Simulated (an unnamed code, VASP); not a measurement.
# SnGe7 (Ge0.86Sn0.14, diamond) in two plane-wave programs, part 2 of 2

Wanted: the spread between two codes on one cell, functional and k mesh. The cell is invented: As first built, before any earlier steps moved the atoms or strained the cell (in the runner's words): 1x1x1 conventional cells of the Ge type (8 atoms: 7 Ge, 1 Sn); Ge/Sn share their sites, the best of 600 random draws by like-pair counts in two shells; start lattice by linear mixing of the end members' cells; atoms moved at random by 0.02 A. It may not be a known or stable phase. The cell is taken from a series of runs on this material, whose earlier steps may have relaxed, scaled, displaced or heated it; both programs get it as it stands.

VASP 6.6.1 and the unnamed code.

So far. Step 2 (VASP: single point, HSE06): The run ends at a pressure of -1.77 GPa, with forces up to 0.30 eV/Å.

In doubt: the hybrid run may have settled on a false gap or state, so the values of those runs are not to be relied on.

## (3) the unnamed code: single point, HSE06

Level of this step: the unnamed code beside VASP: Kohn-Sham DFT, plane waves, HSE06 (unnamed code).

The unnamed code runs on its default PAW (the set named soft_2) files.

The same cell, functional, mesh and smearing now go to the unnamed code, which takes its cutoff from its data sets.

Contents of input.yaml:

```yaml
crystal:
  lattice:
    - [5.89734, 0.02314, 0.0208]
    - [0.02314, 5.88524, -0.00881]
    - [0.0208, -0.00881, 5.88043]
  atoms:
    - { symbol: Ge, position: [0.00112, 0.00089, 0.50084] }
    - { symbol: Ge, position: [0.25942, 0.75697, 0.2566] }
    - { symbol: Ge, position: [0.26086, 0.2398, 0.73949] }
    - { symbol: Ge, position: [0.50114, 0.00086, 0.00155] }
    - { symbol: Ge, position: [0.74302, 0.75751, 0.74037] }
    - { symbol: Ge, position: [0.50114, 0.50146, 0.50082] }
    - { symbol: Ge, position: [0.74313, 0.2408, 0.25702] }
    - { symbol: Sn, position: [0.00152, 0.50023, 0.0001] }
kpoints:
  mp_grid: { grid: [2, 2, 2] }
hamiltonian:
  xc: hse06
scf:
  occupations: { method: fermi_dirac, width: 0.01 }
output:
  forces: true
  eigenvalues: true
```

Started as:

```
dft run input.yaml --threads 8 --pin off --max-ram 15360MiB --backend cpu --events-out ev --progress --plain --runs-dir out
```

Numbers of over 12 decimals in the logs are rounded to 6 here.

The program printed:

```text
Engine: dft, x86_64-unknown-linux-gnu
Pseudopotentials: kind: paw
Pseudopotential: Ge, paw, valence charge 14, recommended cutoff 420 eV (normal), Ge.paw
Pseudopotential: Sn, paw, valence charge 14, recommended cutoff 420 eV (normal), Sn.paw
Functional definition: HSE06
  parameter a = 0.25
  parameter omega = 0.11/bohr
  exchange = pbe_x - a*pbe_x_sr(omega) + a*exact_x_sr(omega)
  correlation = pbe_c
Crystal: 8 atoms, lattice volume = 204.087 Å³
Basis set: ecut = 420 eV, 3925 PW (Γ), exchange–correlation on 80×80×80 points (8 copies of the dense FFT grid, shifted against one another)
Bands: 68, of which v1, the nominal top of the filled ones, is band 56 counted from 1 (55 counted from 0)
Symmetry: 1 space group operations
Space group: P1 (ITA 1), of the structure as read, at distance tolerance 5.9e-5 Å
k-points: 8
Non-local potential: Ge, projectors of the file, l = 0: 2, l = 1: 2, l = 2: 3, l = 3: 1
Non-local potential: Sn, projectors of the file, l = 0: 2, l = 1: 2, l = 2: 2, l = 3: 2
PAW form: soft (Blöchl's): semilocal exchange-correlation on the pseudo side does not see the compensation charge
PAW frozen core: Ge, regenerated for the run's functional, and the local potential with it (the file was generated under x = pbe(κ = 0.804, μ = 0.219515), c = pbe(β = 0.066725))
PAW frozen core: Sn, regenerated for the run's functional, and the local potential with it (the file was generated under x = pbe(κ = 0.804, μ = 0.219515), c = pbe(β = 0.066725))
PAW one-centre angular grid: Ge, 590 points (default); XC on 64 Gauss nodes
PAW one-centre angular grid: Sn, 590 points (default); XC on 64 Gauss nodes
Initial density: superposition of atomic densities (neutral atoms: chi_scale 0, normalization atom), corrected by the library's trained network
Initial wavefunctions: pseudopotential atomic-orbital guess
Functional: x = pbe(κ = 0.804, μ = 0.219515), c = pbe(β = 0.066725), warm-up for x = pbe(κ = 0.804, μ = 0.219515) + 0.25 (exact − pbe) at short range (hse, ω = 0.207870 Å⁻¹), c = pbe(β = 0.066725); HSE06 as pw.x's `hse` composes it (authors' and Libxc's form: `xc: wpbeh`)
SCF iter   1: F=—  HF=-36088.037982 eV  |F-HF|=—  |Δ(HF+E_count)|=         —  Δρ=3.34e-3  dr2=2.01e-2  ethr=1.77e-3  ⟨swp⟩=7.6  Hψ=2088  notcnv=0
preconditioner: auto → none  [insulator: Δε(μ)=0.046 eV  Ē_g=21.994 eV  σ=0.010 eV  W_gap=0.81  n_scr=56 (ndim 8)  ℏωp=27.5 eV  f_vac=0.094  D(μ)=4.22/eV (n_scr^D=26)]
SCF iter   2: F=—  HF=-36088.038048 eV  |F-HF|=—  |Δ(HF+E_count)|=   6.51e-5  Δρ=1.65e-3  dr2=6.92e-3  ethr=1.79e-5  ⟨swp⟩=6.0  Hψ=1643  notcnv=0  defer=1
SCF iter   3: F=—  HF=-36088.037405 eV  |F-HF|=—  |Δ(HF+E_count)|=   6.42e-4  Δρ=9.69e-4  dr2=2.16e-3  ethr=6.17e-6  ⟨swp⟩=5.4  Hψ=1435  notcnv=0  defer=1
iter 4 solved again at ethr=1.89e-7 eV; its pass at ethr=1.93e-6 eV (dr2=2.11e-4 eV) is discarded
SCF iter   4: F=—  HF=-36088.037218 eV  |F-HF|=—  |Δ(HF+E_count)|=   1.88e-4  Δρ=2.35e-4  dr2=2.12e-4  ethr=1.89e-7  ⟨swp⟩=2.1  Hψ=2327  notcnv=0  defer=1
SCF iter   5: F=—  HF=-36088.037190 eV  |F-HF|=—  |Δ(HF+E_count)|=   2.76e-5  Δρ=9.24e-5  dr2=1.27e-5  ethr=1.89e-7  ⟨swp⟩=4.1  Hψ=1098  notcnv=0  defer=1
SCF iter   6: F=—  HF=-36088.037194 eV  |F-HF|=—  |Δ(HF+E_count)|=   3.53e-6  Δρ=3.19e-5  dr2=1.32e-6  ethr=1.13e-8  ⟨swp⟩=3.8  Hψ=1321  notcnv=0
SCF iter   7: F=—  HF=-36088.037195 eV  |F-HF|=—  |Δ(HF+E_count)|=   9.03e-7  Δρ=1.06e-5  dr2=3.66e-7  ethr=1.18e-9  ⟨swp⟩=4.0  Hψ=1329  notcnv=0
SCF iter   8: F=—  HF=-36088.037195 eV  |F-HF|=—  |Δ(HF+E_count)|=   4.44e-8  Δρ=3.82e-6  dr2=6.87e-8  ethr=3.26e-10  ⟨swp⟩=4.0  Hψ=1112  notcnv=0
SCF iter   9: F=—  HF=-36088.037195 eV  |F-HF|=—  |Δ(HF+E_count)|=   1.19e-9  Δρ=1.65e-6  dr2=6.82e-9  ethr=6.13e-11  ⟨swp⟩=3.1  Hψ=1095  notcnv=0
[...]
SCF 1 converged in 11 iterations: F = -36088.037195 eV  dr2 = 2.74e-10
  greatest PAW one-centre occupation: 0.998 electrons in one spin orbital (limit 2), on the Ge atom at site 2 (counted from 0), in its partial waves of l = 2
Initial density: handed on by an earlier stage of this run
Initial wavefunctions: those handed on with the density
Functional: x = pbe(κ = 0.804, μ = 0.219515) + 0.25 (exact − pbe) at short range (hse, ω = 0.207870 Å⁻¹), c = pbe(β = 0.066725); HSE06 as pw.x's `hse` composes it (authors' and Libxc's form: `xc: wpbeh`)
[...]
preconditioner: auto → none  [insulator: Δε(μ)=0.201 eV  Ē_g=24.975 eV  σ=0.010 eV  W_gap=1.00  n_scr=56 (ndim 8)  ℏωp=27.5 eV  f_vac=0.097  D(μ)=0.00/eV (n_scr^D=0)]
[...]
SCF iter   8: F=—  HF=-36098.048233 eV  |F-HF|=—  |Δ(HF+E_count)|=   1.42e-7  Δρ=3.99e-6  dr2=2.58e-7  ethr=1.09e-10  ⟨swp⟩=4.0  Hψ=1147  notcnv=0
Mixer restart at iter 8: flushing history
SCF iter   9: F=—  HF=-36098.048234 eV  |F-HF|=—  |Δ(HF+E_count)|=   6.39e-7  Δρ=5.72e-6  dr2=1.53e-7  ethr=3.15e-11  ⟨swp⟩=5.2  Hψ=1457  notcnv=0  defer=1
SCF iter  10: F=—  HF=-36098.048234 eV  |F-HF|=—  |Δ(HF+E_count)|=   1.42e-7  Δρ=4.26e-6  dr2=5.69e-8  ethr=3.15e-11  ⟨swp⟩=5.2  Hψ=1330  notcnv=0  defer=1
SCF iter  11: F=—  HF=-36098.048234 eV  |F-HF|=—  |Δ(HF+E_count)|=   5.42e-8  Δρ=2.21e-6  dr2=4.64e-8  ethr=3.15e-11  ⟨swp⟩=4.5  Hψ=1400  notcnv=0  defer=2
SCF iter  12: F=—  HF=-36098.048234 eV  |F-HF|=—  |Δ(HF+E_count)|=   1.22e-8  Δρ=4.82e-7  dr2=9.08e-10  ethr=3.15e-11  ⟨swp⟩=4.6  Hψ=1166  notcnv=0  defer=1
SCF iter  13: F=-36098.048234 eV  HF=-36098.048234 eV  |F-HF|=1.89e-10  |Δ(HF+E_count)|=  5.09e-10  Δρ=2.64e-7  dr2=3.02e-10  ethr=1.00e-12  ⟨swp⟩=4.0  Hψ=1467  notcnv=0
SCF 5 converged in 13 iterations: F = -36098.048234 eV  dr2 = 3.02e-10
  Residual-converged pass: ⟨swp⟩=3.2  Hψ=1097  notcnv=0  max |occ|·‖R‖ = 2.6e-7 eV (tolerance 2.7e-7 eV)  dr2=3.05e-10  dr2_onsite=2.53e-11  max |Δocc| = 4.4e-13
hybrid outer 4: dexx = +1.109e-4 eV, tail = 9.50e-5 eV, Δε = 7.74e-2 eV (about 3.72e-2 eV left of the loop's levels), ΔF = 1.12e-2 eV/Å (tail 5.36e-3)
Exchange kernel: α = 0.2500, screened, ω = 0.2079 Å⁻¹, Wigner–Seitz truncation, v(0) = 973.1287 eV·Å³, q-mesh 2×2×2, nearest image of the exchange supercell L = 11.76 Å, pair-density grid 27×27×27, without the augmentation charges, whose exchange is taken in its separable form by FFT convolution over the k-point mesh (sized by the pseudopotential files, 40×40×40 at the most), smooth part of the exact exchange by density-matrix convolution
Frozen-core exchange: fock
SCF iter   1: F=—  HF=-36098.048233 eV  |F-HF|=—  |Δ(HF+E_count)|=         —  Δρ=1.40e-6  dr2=4.90e-9  ethr=1.19e-9  ⟨swp⟩=7.6  Hψ=1354  notcnv=0
preconditioner: auto → none  [insulator: Δε(μ)=0.202 eV  Ē_g=24.976 eV  σ=0.010 eV  W_gap=1.00  n_scr=56 (ndim 8)  ℏωp=27.5 eV  f_vac=0.098  D(μ)=0.00/eV (n_scr^D=0)]
SCF iter   2: F=—  HF=-36098.048233 eV  |F-HF|=—  |Δ(HF+E_count)|=   8.61e-9  Δρ=7.51e-7  dr2=1.10e-9  ethr=3.40e-12  ⟨swp⟩=4.8  Hψ=1731  notcnv=0  defer=1
SCF iter   3: F=-36098.048233 eV  HF=-36098.048233 eV  |F-HF|=9.46e-11  |Δ(HF+E_count)|=  4.22e-10  Δρ=4.21e-7  dr2=2.73e-10  ethr=1.00e-12  ⟨swp⟩=3.8  Hψ=1061  notcnv=0
SCF 6 converged in 3 iterations: F = -36098.048233 eV  dr2 = 2.73e-10
  Residual-converged pass: ⟨swp⟩=3.1  Hψ=1441  notcnv=0  max |occ|·‖R‖ = 2.4e-7 eV (tolerance 2.7e-7 eV)  dr2=2.74e-10  dr2_onsite=4.75e-11  max |Δocc| = 5.3e-14
hybrid outer 5: dexx = +7.967e-9 eV, tail = 8.02e-10 eV, Δε = 1.05e-4 eV (about 1.22e-5 eV left of the loop's levels), ΔF = 5.98e-4 eV/Å (tail 1.14e-4)
WARN: The gap between the highest filled level (band 55 at k=0, 7.455 eV) and the lowest unfilled level (band 56 at k=0, 7.657 eV) of the accepted state, 0.202 eV, is under twice the 0.149 eV by which the exchange kernel's term at q+G=0 lowers a full level on this exchange mesh (bands and k-points counted from 0, the k-points as the SCF solved them, reduced by symmetry). The two levels stand at one k-point, and across its cell the momentum couples them by less than the term lowers a full one, as the partners into which spin-orbit coupling or a strain splits one shell or, near the whole of exact exchange, an s and a p level; [rest of the remark cut]
hybrid SCF converged: 5 outer / 40 inner (+11 warm-up), last move |dexx| = 7.97e-9 eV, tail = 8.02e-10 eV
Stability not checked: this state was not tested for a lower state beside it, because the functional holds exact exchange (a hybrid, or Hartree-Fock), whose exchange loop this test does not read (fock_operator; see scf.lower_state_search)
Free energy (F): -36098.048233 eV
Frozen-core exchange: fock
Harris-Foulkes:  -36098.048233 eV  (|F-HF|=9.46e-11)
Internal energy: -36098.048230 eV  (E = F + TS)
E sigma→0 (E₀):  -36098.048232 eV
Entropy (-TS):   -0.000002 eV (-0.000 meV/atom)
Fermi energy:    7.555957 eV
--- Per-component energies (eV) ---
  E_band       = -1528.838487
  E_kinetic    = 956.651600
  E_local      = -18895.540631  (includes V_loc(G=0)·N_el)
  E_nonlocal   = 2900.734040
  E_hartree    = 8458.591686
  E_xc         = -723.431966
  E_vxc        = -436.573233  (∫ρ·V_xc dr)
  E_exx        = -417.175740  (= α·E_x^exact, valence–valence)
  E_paw        = -18056.420093  (= ΣΔE_a)
  E_vpaw       = -2136.944177  (= ΣTr[D̂ρ^β])
  E_aug_tail   = 0.002165  (compensation charges beyond the density's cutoff)
  E_ewald      = -10319.160549
  E_core_change = -2.298742  (= ΣΔE_core)
  E_smearing   = -0.000002  (= −TS)
  E_closure    = 0.000000  (closes the sum)
  Σ components = -36098.048233   (vs F -36098.048233, Δ=-7.28e-12)
--- Forces (eV/Å), atoms counted from 1 ---
  atom   1  Ge    -0.18448696     0.09793711     0.09825546
  atom   2  Ge     0.17923456    -0.07136555    -0.06749363
  atom   3  Ge     0.19236098    -0.15429875    -0.15897394
  atom   4  Ge    -0.14390845     0.09853030     0.12345641
  atom   5  Ge     0.13440332    -0.07567396    -0.14205607
  atom   6  Ge    -0.14398239     0.12373691     0.09881992
  atom   7  Ge     0.13409990    -0.13790443    -0.07141776
  atom   8  Sn    -0.16772677     0.11904594     0.11942302
  max |Σ_I F_I| component: 1.34e-5 eV/Å
--- Band table (eV; the first three rows and the last of 8) ---
  k-point 0: bands = [... 52 lower, 4.4845, 7.1916, 7.3713, 7.4551, 7.6572, 8.6638, 8.6753, 8.7049, ... 8 higher]
  k-point 1: bands = [... 52 lower, 5.2155, 5.3437, 5.6033, 5.7430, 8.9494, 9.0150, 10.3445, 10.7582, ... 8 higher]
  k-point 2: bands = [... 52 lower, 5.2251, 5.3383, 5.6156, 5.7385, 8.9570, 9.0218, 10.3429, 10.7580, ... 8 higher]
  k-point 7: bands = [... 52 lower, 5.9670, 6.3045, 6.3609, 6.4156, 7.6896, 7.7806, 7.8286, 8.5664, ... 8 higher]
```

The job ended after 47 s (8 threads of Intel Xeon at 2.70GHz, shared host; peak memory 2.5 GiB).

The column dr2 measures how far the density is from self-consistency, as an energy; F and HF (Harris–Foulkes) agree once it is small.

## (4) Comparison

Known differences besides the potentials themselves: exact exchange at q = 0 is treated differently, which shows on coarse meshes; VASP keeps PBE cores, the unnamed code makes them for the functional; the cutoff is 420 eV in the unnamed code and 410 eV in VASP; VASP takes a coarser grid for exact exchange (PRECFOCK = Fast). Total energies have different zeros and are not compared.

Compared:

| quantity | unnamed code | VASP | difference |
| --- | --- | --- | --- |
| gap on the k mesh (eV) | 0.202 | 0.211 | -0.009 |

Forces (eV/Å; atoms numbered as in POSCAR):

| atom | unnamed code x, y, z | VASP x, y, z |
| --- | --- | --- |
| Ge1 | -0.184, 0.098, 0.098 | -0.185, 0.098, 0.099 |
| Ge2 | 0.179, -0.071, -0.068 | 0.182, -0.069, -0.066 |
| Ge3 | 0.192, -0.154, -0.159 | 0.195, -0.156, -0.162 |
| Ge4 | -0.144, 0.099, 0.123 | -0.144, 0.099, 0.124 |
| Ge5 | 0.134, -0.076, -0.142 | 0.133, -0.074, -0.145 |
| Ge6 | -0.144, 0.124, 0.099 | -0.144, 0.124, 0.099 |
| Ge7 | 0.134, -0.138, -0.071 | 0.132, -0.140, -0.070 |
| Sn8 | -0.168, 0.119, 0.119 | -0.167, 0.120, 0.121 |

The forces differ by 1.5 meV/Å r.m.s., which is 1.1 % of the r.m.s. force of 0.132 eV/Å (both taken over all components). A gap on the mesh is an upper bound, since the band edges may lie between its points.

## (5) Results

```yaml
r_m_s_force_difference_single_point_hse06: 1.5 meV/Å
```

The r.m.s. force difference is 1.5 meV/Å (single point, HSE06), within the 12 meV/Å picked in this series as the mark of a large difference. How closely two codes agree says nothing of how well the functional describes the real material.

[Lines on the potential files, build, host, timing and source positions are cut from VASP's logs without a mark.]

[Logs are printed without paths, hosts, clocks, repeated set-up lines and the standing remarks that a program may print on its own settings, such as how far it seeks lower states.]

[Hosts, paths, dates, database ids (printed as entryN), source tags and the programs' standing remarks are cut or masked in the printed files.]

[VASP runs that did not converge can be left out without a line of their own.]
